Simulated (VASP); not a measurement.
# MgCd3 (P-6m2) in VASP: single point with r2SCAN

Aim: the single point of MgCd3 with r2SCAN.

Program: VASP 6.6.1. These are calculated values, not measurements. Logs are shortened: lines on timing, memory, paths and dates and some standing lists are left out, and cuts for length are marked.

### Step 1. The cell of the first run

The structure is hexagonal, space group P-6m2 (No. 187). Conventional cell: a = 3.204 Å, b = 3.204 Å, c = 9.651 Å, α = 90.00°, β = 90.00°, γ = 120.00°. Within 4.0 Å of Mg (site symmetry -6m2) lie 6 Cd at 3.03 Å and 6 Mg at 3.20 Å. Cd (site symmetry -6m2) has 12 Cd at 3.05 to 3.20 Å within 4.0 Å. Within 4.0 Å of Cd (site symmetry 3m) lie 3 Mg at 3.03 Å and 9 Cd at 3.05 to 3.20 Å.

### Step 2. Single point, r2SCAN

POSCAR

```
MgCd3
1.0
    3.2037771440      0.0000000000      0.0000000000
   -1.6018885720      2.7745523948      0.0000000000
    0.0000000000      0.0000000000      9.6508678878
Mg Cd
1 3
Direct
    0.0000000000      0.0000000000      0.5000000000
    0.0000000000      0.0000000000      0.0000000000
    0.6666666667      0.3333333333      0.7484644063
    0.6666666667      0.3333333333      0.2515355937
```

INCAR.step1

```
PREC = Accurate
ENCUT = 520
ISMEAR = 0
SIGMA = 0.1
LREAL = F
LASPH = T
NELM = 100
NBANDS = 27
GGA = PE
ALGO = Normal
EDIFF = 1E-4
LWAVE = T
LCHARG = F
```

INCAR.step2

```
PREC = Accurate
ENCUT = 520
EDIFF = 1E-7
ISMEAR = 0
SIGMA = 0.1
LREAL = F
LASPH = T
NELM = 100
ALGO = Normal
ISIF = 2
LWAVE = F
LCHARG = F
METAGGA = R2SCAN
LMIXTAU = T
NBANDS = 27
ISTART = 1
```

KPOINTS

```
regular mesh
0
Gamma
  15 15 4
```

Potentials or basis: VASP PAW PBE potentials, release 64 (Mg, Cd).

On the command line:

```sh
$ cat potpaw_PBE.64/Mg/POTCAR potpaw_PBE.64/Cd/POTCAR > POTCAR
$ cp INCAR.step1 INCAR
$ mpirun -np 1 vasp_std > vasp.out
$ cp INCAR.step2 INCAR
$ mpirun -np 1 vasp_std > vasp.out
```

OUTCAR:

```text
PREC = Accurate
   ENCUT = 520
   EDIFF = 1E-7
   ISMEAR = 0
   LREAL = F
   LASPH = T
   NELM = 100
   ISIF = 2
   METAGGA = R2SCAN
   ISTART = 1

 ion  position               nearest neighbor table
   1  0.000  0.000  0.500-   3 3.03   4 3.03   3 3.03   4 3.03   3 3.03   4 3.03
   2  0.000  0.000  0.000-   3 3.05   4 3.05   3 3.05   4 3.05   3 3.05   4 3.05
   3  0.667  0.333  0.748-   1 3.03   1 3.03   1 3.03   2 3.05   2 3.05   2 3.05
   4  0.667  0.333  0.252-   1 3.03   1 3.03   1 3.03   2 3.05   2 3.05   2 3.05

  LATTYP: Found a hexagonal cell.
 ALAT       =     3.2037771440
 C/A-ratio  =     3.0123405761

  Lattice vectors:

 A1 = (   3.2037771440,   0.0000000000,   0.0000000000)
 A2 = (  -1.6018885720,   2.7745523948,   0.0000000000)
 A3 = (   0.0000000000,   0.0000000000,   9.6508678878)

Analysis of symmetry for initial positions (statically):
=====================================================================
 Subroutine PRICEL returns:
 Original cell was already a primitive cell.

 Routine SETGRP: Setting up the symmetry group for a
 hexagonal supercell.

 Subroutine GETGRP returns: Found 12 space group operations
 (whereof 12 operations were pure point group operations)
 out of a pool of 24 trial point group operations.

The static configuration has the point symmetry D_3h.

Analysis of symmetry for dynamics (positions and initial velocities):
=====================================================================
 Subroutine PRICEL returns:
 Original cell was already a primitive cell.

 Routine SETGRP: Setting up the symmetry group for a
 hexagonal supercell.

 Subroutine GETGRP returns: Found 12 space group operations
 (whereof 12 operations were pure point group operations)
 out of a pool of 24 trial point group operations.

The dynamic configuration has the point symmetry D_3h.

 Subroutine INISYM returns: Found 12 space group operations
 (whereof 12 operations are pure point group operations),
 and found     1 'primitive' translations

----------------------------------------------------------------------------------------

                                     Primitive cell

  volume of cell :      85.7870

  direct lattice vectors                    reciprocal lattice vectors
     3.203777144  0.000000000  0.000000000     0.312131573  0.180209248  0.000000000
    -1.601888572  2.774552395  0.000000000     0.000000000  0.360418496  0.000000000
     0.000000000  0.000000000  9.650867888     0.000000000  0.000000000  0.103617624

  length of vectors
     3.203777144  3.203777144  9.650867888     0.360418496  0.360418496  0.103617624

  position of ions in fractional coordinates (direct lattice)
     0.000000000  0.000000000  0.500000000
     0.000000000  0.000000000  0.000000000
     0.666666667  0.333333333  0.748464406
     0.666666667  0.333333333  0.251535594

  ion indices of the primitive-cell ions
   primitive index   ion index
                 1           1
                 2           2
                 3           3
                 4           4

----------------------------------------------------------------------------------------

 KPOINTS: regular mesh

Automatic generation of k-mesh.
 Grid dimensions read from file:
 generate k-points for:   15   15    4

 Generating k-lattice:

  Cartesian coordinates                     Fractional coordinates (reciprocal lattice)
     0.020808772  0.012013950  0.000000000     0.066666667  0.000000000  0.000000000
     0.000000000  0.024027900  0.000000000     0.000000000  0.066666667  0.000000000
     0.000000000  0.000000000  0.025904406     0.000000000  0.000000000  0.250000000

  Length of vectors
     0.024027900  0.024027900  0.025904406

  Shift w.r.t. Gamma in fractional coordinates (k-lattice)
     0.000000000  0.000000000  0.000000000

 Subroutine IBZKPT returns following result:
 ===========================================

 Found     81 irreducible k-points:

 Following reciprocal coordinates:
            Coordinates               Weight
  0.000000  0.000000  0.000000      1.000000
  0.066667  0.000000  0.000000      6.000000
  0.133333  0.000000  0.000000      6.000000
  0.200000  0.000000  0.000000      6.000000
  0.266667  0.000000  0.000000      6.000000
  0.333333  0.000000  0.000000      6.000000
[... 16 lines left out ...]
  0.333333  0.200000  0.000000     12.000000
  0.400000  0.200000  0.000000      6.000000
 [... further k-points ...]
   k-points           NKPTS =     81   k-points in BZ     NKDIM =     81   number of bands    NBANDS=     27
   number of dos      NEDOS =    301   number of ions     NIONS =      4
   total plane-waves  NPLWV =  41472
   dimension x,y,z NGX =    24 NGY =   24 NGZ =   72
   dimension x,y,z NGXF=    48 NGYF=   48 NGZF=  144
   ions per type =               1   3
   NGX,Y,Z   is equivalent  to a cutoff of  12.45, 12.45, 12.40 a.u.
   NGXF,Y,Z  is equivalent  to a cutoff of  24.91, 24.91, 24.81 a.u.
 SYSTEM =  unknown system
   PREC   = accura    normal or accurate (medium, high low for compatibility)
   ISTART =      1    job   : 0-new  1-cont  2-samecut
   ICHARG =      0    charge: 1-file 2-atom 10-const
   ISPIN  =      1    spin polarized calculation?
   LNONCOLLINEAR =      F non collinear calculations
   LSORBIT =      F    spin-orbit coupling
   LASPH  =      T    aspherical Exc in radial PAW
   ENCUT  =  520.0 eV  38.22 Ry    6.18 a.u.   5.96  5.96 17.94*2*pi/ulx,y,z
   NELM   =    100;   NELMIN=  2; NELMDL=  0     # of ELM steps
   EDIFF  = 0.1E-06   stopping-criterion for ELM
   LREAL  =      F    real-space projection
   EDIFFG = 0.1E-05   stopping-criterion for IOM
   NSW    =      0    number of steps for IOM
   IBRION =     -1    ionic relax: 0-MD 1-quasi-New 2-CG
   NFREE  =      0    steps in history (QN), initial steepest desc. (CG)
   ISIF   =      2    stress and relaxation
   ISYM   =      2    0-nonsym 1-usesym 2-fastsym
   POTIM  = 0.5000    time-step for ionic-motion
   TEBEG  =    0.0;   TEEND  =   0.0 temperature during run
   PSTRESS=    0.0 pullay stress
   NELECT =      38.0000    total number of electrons
   NUPDOWN=      -1.0000    fix difference up-down
   EMIN   =  10.00;   EMAX   =-10.00  energy-range for DOS
   EFERMI =   0.00;   METHOD = LEGACY
   ISMEAR =     0;   SIGMA  =   0.10  broadening in eV -4-tet -1-fermi 0-gaus
   EFERMI_NEDOS =   21; number of points for ismear=-14 and -15
   IALGO  =     38    algorithm
   IMIX   =      4    mixing-type and parameters
     AMIX     =   0.40;   BMIX     =  1.00
     AMIX_MAG =   1.60;   BMIX_MAG =  1.00
  volume/ion in A,a.u.               =      21.45       144.73
  Fermi-wavevector in a.u.,A,eV,Ry     =   1.247945  2.358274 21.189266  1.557367
  Thomas-Fermi vector in A             =   2.382054
   LORBIT       =      0    0 simple, 1 ext, 2 COOP (PROOUT), +10 PAW based schemes
   METAGGA = R2SCAN    functional components
   LHFCALC =     F    Hartree Fock is set to
   AEXX    =    0.0000 exact exchange contribution
   IVDW    =     0    specifies the selected vdW correction
   LEPSILON=     F    determine dielectric tensor
   LRPA    =     F    only Hartree local field effects (RPA)
 non-spin polarized calculation
 Gauss-broadening in eV      SIGMA  =   0.10
  energy-cutoff  :      520.00
  volume of cell :       85.79
 maximum number of plane-waves:      2346
 NGX is ok and might be reduce to    24
   NGX = 11   NGY = 11   NGZ = 35

 number of electron      38.0000000 magnetization

 Free energy of the ion-electron system (eV)
  ---------------------------------------------------
  ext. energy  EPLUGINS =         0.00000000
  ---------------------------------------------------
  free energy    TOTEN  =       -64.55147058 eV

  energy without entropy =      -64.54654977  energy(sigma->0) =      -64.54901017

 E-fermi :   2.9991     XC(G=0): -11.2533

 val. band max:        2.9680562188   @ k =   0.3333   0.0667   0.2500
 cond. band min:       2.9992074064   @ k =   0.2667   0.0000   0.0000
 fundamental gap:      0.0311511876
 Fermi energy:         2.9990550285

 k-point     1 :       0.0000    0.0000    0.0000
  band No.  band energies     occupation
      1      -7.1062      2.00000
      2      -6.7863      2.00000
      3      -6.6846      2.00000
      4      -6.6846      2.00000
      5      -6.6337      2.00000
      6      -6.6336      2.00000
[... 19 lines left out ...]
     26      15.9174      0.00000
     27      16.1335      0.00000

 k-point     2 :       0.0667    0.0000    0.0000
  band No.  band energies     occupation
      1      -7.0830      2.00000
      2      -6.7659      2.00000
      3      -6.7040      2.00000
      4      -6.6590      2.00000
      5      -6.6436      2.00000
      6      -6.6180      2.00000
[... 19 lines left out ...]
     26      14.9959      0.00000
     27      15.4363      0.00000

 k-point     3 :       0.1333    0.0000    0.0000
  band No.  band energies     occupation
      1      -7.0357      2.00000
      2      -6.7590      2.00000
      3      -6.7392      2.00000
      4      -6.6386      2.00000
      5      -6.5988      2.00000
      6      -6.5871      2.00000
[... 19 lines left out ...]
     26      12.7644      0.00000
     27      14.6381      0.00000

 k-point     4 :       0.2000    0.0000    0.0000
  band No.  band energies     occupation
      1      -7.0259      2.00000
      2      -6.8245      2.00000
      3      -6.7795      2.00000
      4      -6.6361      2.00000
      5      -6.5910      2.00000
      6      -6.5727      2.00000
[... 19 lines left out ...]
     26      12.0993      0.00000
     27      13.7385      0.00000

 k-point     5 :       0.2667    0.0000    0.0000
  band No.  band energies     occupation
      1      -7.0735      2.00000
      2      -6.9207      2.00000
      3      -6.8596      2.00000
      4      -6.7162      2.00000
      5      -6.5930      2.00000
      6      -6.5891      2.00000
[... 19 lines left out ...]
     26      12.4845      0.00000
     27      12.8410      0.00000

 k-point     6 :       0.3333    0.0000    0.0000
  band No.  band energies     occupation
      1      -7.1380      2.00000
      2      -7.0214      2.00000
      3      -6.9549      2.00000
      4      -6.8116      2.00000
      5      -6.6709      2.00000
      6      -6.6260      2.00000
[... 444 lines left out ...]
      1      -6.9968      2.00000
      2      -6.9649      2.00000
      3      -6.8608      2.00000
      4      -6.7777      2.00000
      5      -6.6589      2.00000
      6      -6.5930      2.00000
[... 19 lines left out ...]
     26       8.2553      0.00000
     27      12.4789      0.00000

 k-point    22 :       0.2667    0.2000    0.0000
  band No.  band energies     occupation
      1      -7.0254      2.00000
      2      -7.0043      2.00000
      3      -6.8872      2.00000
      4      -6.8151      2.00000
      5      -6.6492      2.00000
      6      -6.6199      2.00000
[... 19 lines left out ...]
     26       7.6319      0.00000
     27      11.1397      0.00000

 k-point    23 :       0.3333    0.2000    0.0000
  band No.  band energies     occupation
      1      -7.0729      2.00000
      2      -7.0089      2.00000
      3      -6.9241      2.00000
      4      -6.8226      2.00000
      5      -6.6514      2.00000
      6      -6.6247      2.00000
[... 19 lines left out ...]
     26       7.4514      0.00000
     27       9.7254      0.00000

 k-point    24 :       0.4000    0.2000    0.0000
  band No.  band energies     occupation
      1      -7.0905      2.00000
      2      -7.0082      2.00000
      3      -6.9417      2.00000
      4      -6.8212      2.00000
      5      -6.6645      2.00000
      6      -6.6153      2.00000
[... 19 lines left out ...]
     26       7.7916      0.00000
     27       8.8674      0.00000

 [... further k-points ...]

------------------------ aborting loop because EDIFF is reached ----------------------------------------

  FORCE on cell =-STRESS in cart. coord.  units (eV):
  Direction    XX          YY          ZZ          XY          YZ          ZX
  --------------------------------------------------------------------------------------
  -------------------------------------------------------------------------------------
  Total        0.0748144      0.0748144      0.0534869      0.0000000      0.0000000     -0.0000000
  in kB        1.3972498      1.3972498      0.9989334      0.0000000      0.0000000     -0.0000000
  external PRESSURE =       1.2644777 kB  Pullay stress =       0.0000000 kB

 VOLUME and BASIS-vectors are now :
 -----------------------------------------------------------------------------
  energy-cutoff  :      520.00
  volume of cell :       85.79
      direct lattice vectors                 reciprocal lattice vectors
     3.203777144  0.000000000  0.000000000     0.312131573  0.180209248  0.000000000
    -1.601888572  2.774552395  0.000000000     0.000000000  0.360418496  0.000000000
     0.000000000  0.000000000  9.650867888     0.000000000  0.000000000  0.103617624

 POSITION                                       TOTAL-FORCE (eV/Angst)
 -----------------------------------------------------------------------------------
      0.00000      0.00000      4.82543        -0.000000     -0.000000      0.000000
      0.00000      0.00000      0.00000         0.000000     -0.000000      0.000000
      1.60189      0.92485      7.22333         0.000000      0.000000     -0.030010
      1.60189      0.92485      2.42754         0.000000      0.000000      0.030010
 -----------------------------------------------------------------------------------
    total drift:                               -0.000005      0.000003      0.000000

  FREE ENERGIE OF THE ION-ELECTRON SYSTEM (eV)
  ---------------------------------------------------
  free  energy   TOTEN  =       -64.5514705769 eV

  energy  without entropy=      -64.5465497681  energy(sigma->0) =      -64.54901017
```

It took 6.4 min on 1 thread of Intel Xeon Platinum 8488C (Sapphire Rapids), shared host; peak memory 0.31 GiB.

What came out:

```
Free energy            : -64.5515 eV
Pressure               : 0.1 GPa
Largest force          : 0.030 eV/Å
Band gap on the k mesh : zero (bands 19 and 20 overlap by 2.07 eV)
```

Forces in eV/Å, atoms in the order of the input:
```
Mg   0.000  0.000  0.000
Cd   0.000  0.000  0.000
Cd   0.000  0.000 -0.030
Cd   0.000  0.000  0.030
```

Caveat: the PAW data sets were made with another functional, which shifts forces and pressure a little.
